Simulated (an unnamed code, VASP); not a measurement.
# MoAs2: VASP beside the unnamed code, part 2 of 2

Wanted: the spread between two codes on one cell, functional and k mesh. The cell is taken from a series of runs on this material, whose earlier steps may have relaxed, scaled, displaced or heated it; both programs get it as it stands.

VASP 6.6.1 and the unnamed code.

So far: Starting point; VASP: relaxation of cell and atoms, BLYP with D3(BJ).

### Step 3. The unnamed code: relaxation of cell and atoms, BLYP with D3(BJ)

Level of this step: the unnamed code beside VASP: Kohn-Sham DFT, plane waves, BLYP with D3(BJ) (unnamed code).

The unnamed code runs on its default PAW (the set named soft_2) files.

The same cell, functional (in two slightly different forms), mesh and smearing now go to the unnamed code, which takes its cutoff from its data sets.

Contents of input.yaml:

```yaml
crystal:
  lattice:
    - [4.5349751342, -1.6622963567, 0.0]
    - [4.5349751342, 1.6622963567, 0.0]
    - [-3.7992658342, 0.0, 6.7533406346]
  atoms:
    - { symbol: Mo, position: [0.34596949, 0.34596949, 0.29767324] }
    - { symbol: Mo, position: [0.65403051, 0.65403051, 0.70232676] }
    - { symbol: As, position: [0.6456826, 0.6456826, 0.0316736] }
    - { symbol: As, position: [0.3543174, 0.3543174, 0.9683264] }
    - { symbol: As, position: [0.90289537, 0.90289537, 0.60516101] }
    - { symbol: As, position: [0.09710463, 0.09710463, 0.39483899] }
kpoints:
  mp_grid: { grid: [10, 10, 6] }
hamiltonian:
  xc: blyp
  dispersion: d3bj
scf:
  occupations: { method: gaussian, width: 0.1 }
output:
  forces: true
  stress: true
  eigenvalues: true
relax:
  adjacent_minimum: "off"
  f_tol: 0.005
  max_steps: 60
  cell: { stress_tol: 0.03 }
```

Run with:

```console
$ dft run input.yaml --threads 8 --pin off --max-ram 16384MiB --backend cpu --events-out ev --progress --plain --runs-dir out
```

Numbers of over 12 decimals in the logs are rounded to 6 here.

Output:

```text
Engine: dft, aarch64-unknown-linux-gnu
Pseudopotentials: kind: paw
Pseudopotential: Mo, paw, valence charge 14, recommended cutoff 420 eV (normal), Mo.paw
Pseudopotential: As, paw, valence charge 15, recommended cutoff 420 eV (normal), As.paw
Functional definition: BLYP
  parameter beta = 0.0042
  parameter a = 0.04918
  parameter b = 0.132
  parameter c = 0.2533
  parameter d = 0.349
  exchange = b88_x(beta = beta)
  correlation = lyp_c(a = a, b = b, c = c, d = d)
Crystal: 6 atoms, lattice volume = 101.820 Å³
Basis set: ecut = 420 eV, 1981 PW (Γ), exchange–correlation on 72×72×108 points (8 copies of the dense FFT grid, shifted against one another)
Bands: 53, of which v1, the nominal top of the filled ones, is band 44 counted from 1 (43 counted from 0)
Symmetry: 4 space group operations
Space group: C2/m (ITA 12), of the structure as read, at distance tolerance 4.7e-5 Å
k-points: 172 of 600
Non-local potential: Mo, projectors of the file, l = 0: 3, l = 1: 2, l = 2: 2, l = 3: 1
Non-local potential: As, projectors of the file, l = 0: 2, l = 1: 2, l = 2: 3, l = 3: 1
PAW form: soft (Blöchl's): semilocal exchange-correlation on the pseudo side does not see the compensation charge
PAW frozen core: Mo, regenerated for the run's functional, and the local potential with it (the file was generated under x = pbe(κ = 0.804, μ = 0.219515), c = pbe(β = 0.066725))
PAW frozen core: As, regenerated for the run's functional, and the local potential with it (the file was generated under x = pbe(κ = 0.804, μ = 0.219515), c = pbe(β = 0.066725))
PAW one-centre angular grid: Mo, 590 points (default); XC on 64 Gauss nodes
PAW one-centre angular grid: As, 590 points (default); XC on 64 Gauss nodes
Initial density: superposition of atomic densities (neutral atoms: chi_scale 0, normalization atom), corrected by the library's trained network
Initial wavefunctions: pseudopotential atomic-orbital guess
Functional: x = b88, c = lyp
SCF iter   1: F=—  HF=-29413.325208 eV  |F-HF|=—  |Δ(HF+E_count)|=         —  Δρ=1.21e-2  dr2=1.48e-1  ethr=1.77e-3  ⟨swp⟩=6.3  Hψ=30948  notcnv=0
preconditioner: auto → Kerker (q_TF=auto, 2.663 Å⁻¹)  [metal: Δε(μ)=0.008 eV  Ē_g=7.766 eV  σ=0.100 eV  W_gap=0.05  n_scr=30 (ndim 8)  ℏωp=20.8 eV  f_vac=0.000  D(μ)=2.29/eV (n_scr^D=10)]
SCF iter   2: F=—  HF=-29413.304157 eV  |F-HF|=—  |Δ(HF+E_count)|=   2.11e-2  Δρ=7.17e-3  dr2=5.49e-2  ethr=1.69e-4  ⟨swp⟩=1.0  Hψ=10492  notcnv=0  defer=1
SCF iter   3: F=—  HF=-29413.292511 eV  |F-HF|=—  |Δ(HF+E_count)|=   1.16e-2  Δρ=1.30e-3  dr2=2.35e-3  ethr=6.24e-5  ⟨swp⟩=2.0  Hψ=11323  notcnv=0  defer=1
SCF iter   4: F=—  HF=-29413.292192 eV  |F-HF|=—  |Δ(HF+E_count)|=   3.19e-4  Δρ=3.58e-4  dr2=2.30e-4  ethr=2.67e-6  ⟨swp⟩=2.0  Hψ=14080  notcnv=0  defer=1
SCF iter   5: F=—  HF=-29413.292020 eV  |F-HF|=—  |Δ(HF+E_count)|=   1.72e-4  Δρ=1.94e-4  dr2=7.07e-5  ethr=2.62e-7  ⟨swp⟩=2.0  Hψ=13666  notcnv=0  defer=1
SCF iter   6: F=—  HF=-29413.292129 eV  |F-HF|=—  |Δ(HF+E_count)|=   1.09e-4  Δρ=5.43e-5  dr2=7.76e-6  ethr=8.04e-8  ⟨swp⟩=2.0  Hψ=11389  notcnv=0  defer=5
SCF iter   7: F=—  HF=-29413.292129 eV  |F-HF|=—  |Δ(HF+E_count)|=   3.03e-7  Δρ=1.49e-5  dr2=5.48e-7  ethr=8.82e-9  ⟨swp⟩=2.0  Hψ=10843  notcnv=0  defer=5
SCF iter   8: F=-29413.292129 eV  HF=-29413.292129 eV  |F-HF|=5.79e-8  |Δ(HF+E_count)|=   1.75e-8  Δρ=4.96e-6  dr2=5.76e-8  ethr=1.14e-10  ⟨swp⟩=8.3  Hψ=37576  notcnv=0
SCF 1 converged in 8 iterations: F = -29413.292129 eV  dr2 = 5.76e-8
  greatest PAW one-centre occupation: 0.999 electrons in one spin orbital (limit 2), on the As atom at site 3 (counted from 0), in its partial waves of l = 2
relax step   1: F+E_penalty+E_count = -29413.29212899 eV  Δ(F+E_penalty+E_count) = +0.000e0 eV  max|allowed force component| = 2.201e-1 eV/Å  Δτ_max = 0.0000 Å  P = -1.509 GPa  Ω = 101.820 Å³  (8 SCF iters, dr2 threshold 1.00e-7 eV, accepted)
[...]
relax step   6: F+E_penalty+E_count = -29413.30889626 eV  Δ(F+E_penalty+E_count) = -2.823e-4 eV  max|allowed force component| = 8.744e-3 eV/Å  Δτ_max = 0.0029 Å  P = +0.011 GPa  Ω = 100.459 Å³  energy of the carried Pulay correction = +3.161e-4 eV  (8 SCF iters, accepted)
[...]
relax step   7: F+E_penalty+E_count = -29413.30891104 eV  Δ(F+E_penalty+E_count) = -1.478e-5 eV  max|allowed force component| = 7.338e-4 eV/Å  Δτ_max = 0.0005 Å  P = -0.005 GPa  Ω = 100.466 Å³  energy of the carried Pulay correction = +3.144e-4 eV  (6 SCF iters, dr2 threshold 2.25e-8 eV, accepted)
[...]
relax step   8: F+E_penalty+E_count = -29413.30860727 eV  Δ(F+E_penalty+E_count) = +3.038e-4 eV  max|allowed force component| = 7.350e-4 eV/Å  Δτ_max = 0.0000 Å  P = -0.007 GPa  Ω = 100.466 Å³  stress off target by 8.09e-3 GPa  SCF on the basis re-selected at this cell (its energy is not comparable with the rows above)  (6 SCF iters)
basis re-selected at this cell: Δ(F+E_penalty+E_count) = +3.038e-4 eV, ΔP = -0.002 GPa vs the last step (what re-selecting the basis moved, of the pressure what is left beyond the Pulay correction that the steps carried, after the strain that the cell walked since its last selection, with what the two solves' SCF thresholds leave and, on support functions, any second-order correction that the steps lacked; it is no m [...]
SCF converged after 6 iterations
Free energy (F): -29413.308607 eV
Harris-Foulkes:  -29413.308607 eV  (|F-HF|=7.28e-12)
Internal energy: -29413.296899 eV  (E = F + TS)
E sigma→0 (E₀):  -29413.302753 eV
Entropy (-TS):   -0.011708 eV (-1.951 meV/atom)
Fermi energy:    16.859487 eV
--- Per-component energies (eV) ---
  E_band       = -808.898676
  E_kinetic    = 1310.587186
  E_local      = -7418.621818  (includes V_loc(G=0)·N_el)
  E_nonlocal   = -2402.219406
  E_hartree    = 3913.804870
  E_xc         = -677.106379
  E_vxc        = -765.297278  (∫ρ·V_xc dr)
  E_paw        = -13828.280943  (= ΣΔE_a)
  E_vpaw       = 639.042775  (= ΣTr[D̂ρ^β])
  E_aug_tail   = 0.000105  (compensation charges beyond the density's cutoff)
  E_ewald      = -10304.460571
  E_disp       = -7.959322  (pairwise vdW)
  E_core_change = 0.959378  (= ΣΔE_core)
  E_smearing   = -0.011708  (= −TS)
  E_closure    = -0.000000  (closes the sum)
  Σ components = -29413.308607   (vs F -29413.308607, Δ=0.00e0)
--- Forces (eV/Å), atoms counted from 1 ---
  atom   1  Mo     0.00064725    -0.00000000    -0.00026299
  atom   2  Mo    -0.00064725     0.00000000     0.00026299
  atom   3  As     0.00073504    -0.00000000     0.00049178
  atom   4  As    -0.00073504     0.00000000    -0.00049178
  atom   5  As     0.00011244     0.00000000    -0.00015789
  atom   6  As    -0.00011244    -0.00000000     0.00015789
  max |Σ_I F_I| component: 1.36e-19 eV/Å
--- Stress (GPa, compression-positive) ---
       -0.007965      -0.000000      -0.000499
       -0.000000      -0.007984       0.000000
       -0.000499       0.000000      -0.006076
  P = ⅓ Tr σ = -0.0073 GPa (-0.073 kbar)
--- Band table (eV; the first three rows and the last of 172) ---
  k-point 0: bands = [... 40 lower, 14.8019, 14.8706, 15.6950, 16.4398, 17.1359, 18.3968, 18.7732, 19.3689, ... 5 higher]
  k-point 1: bands = [... 40 lower, 14.8349, 15.0218, 15.4306, 16.4975, 17.3059, 18.1611, 18.7101, 19.2033, ... 5 higher]
  k-point 2: bands = [... 40 lower, 14.8059, 15.2231, 15.3352, 16.3454, 17.7081, 18.0119, 18.6175, 18.8156, ... 5 higher]
  k-point 171: bands = [... 40 lower, 15.1684, 15.2696, 15.8253, 16.3156, 17.5246, 17.6137, 17.8862, 18.8301, ... 5 higher]
--- Relaxed structure (7 steps of the walk, 5 accepted, 1 SCFs on fresh bases) ---
  F+E_penalty+E_count = -29413.30860727 eV   max|allowed force component| = 7.350e-4 eV/Å   (the final SCF, on the basis selected at the relaxed cell)
  cell:  # Å, volume = 100.4665 Å³
    - [4.528695, -1.654073, 0.013931]
    - [4.528695, 1.654073, 0.013931]
    - [-3.773259, -1.3443799923572953e-17, 6.694391]
  atoms:
    - { symbol: Mo, position: [0.345482, 0.345482, 0.298264] }
    - { symbol: Mo, position: [0.654518, 0.654518, 0.701736] }
    - { symbol: As, position: [0.644661, 0.644661, 0.032303] }
    - { symbol: As, position: [0.355339, 0.355339, 0.967697] }
    - { symbol: As, position: [0.903075, 0.903075, 0.608416] }
    - { symbol: As, position: [0.096925, 0.096925, 0.391584] }
```

Elapsed: 42 s, on 8 threads of Arm Neoverse V2, shared host; peak memory 1.1 GiB.

### Step 4. Differences

Known differences besides the potentials themselves: the data sets hold 88 valence electrons in the unnamed code (on its default PAW (the set named soft_2) files) and 48 in VASP; the cutoff is 420 eV in the unnamed code and 500 eV in VASP; the unnamed code makes its cores anew for this functional, VASP keeps those of its PBE data sets; VASP's log shows a relativistic correction to its local exchange, the unnamed code's none; the unnamed code adds a Pulay correction to the stress that steers its cell, VASP none. Total energies have different zeros and are not compared.

Both answers:

| quantity | unnamed code | VASP | difference |
| --- | --- | --- | --- |
| volume (Å³) | 100.47 | 100.99 | -0.52 % |
| edge a after relaxation, in the typed setting (Å) | 4.821 | 4.831 | -0.20 % |
| edge c after relaxation, in the typed setting (Å) | 7.685 | 7.697 | -0.16 % |

### Step 5. What came out

```yaml
difference_in_volume_relaxation_of_cell_and_atoms_blyp_with_d3_bj: -0.52 %
```

**Reading.** The difference in volume is -0.52 % (relaxation of cell and atoms, BLYP with D3(BJ)), within the 1.2 % picked in this series as the mark of a large difference, as far as the stopping tolerances let one tell. The data sets hold unlike numbers of valence electrons (88 in the unnamed code and 48 in VASP), so part of the differences may come from the potentials. How closely two codes agree says nothing of how well the functional describes the real material.

[Lines on the potential files, build, host, timing and source positions are cut from VASP's logs without a mark.]

[Logs are printed without paths, hosts, clocks, repeated set-up lines and the standing remarks that a program may print on its own settings, such as how far it seeks lower states.]

[Hosts, paths, dates, database ids (printed as entryN), source tags and the programs' standing remarks are cut or masked in the printed files.]

[VASP runs that did not converge can be left out without a line of their own.]
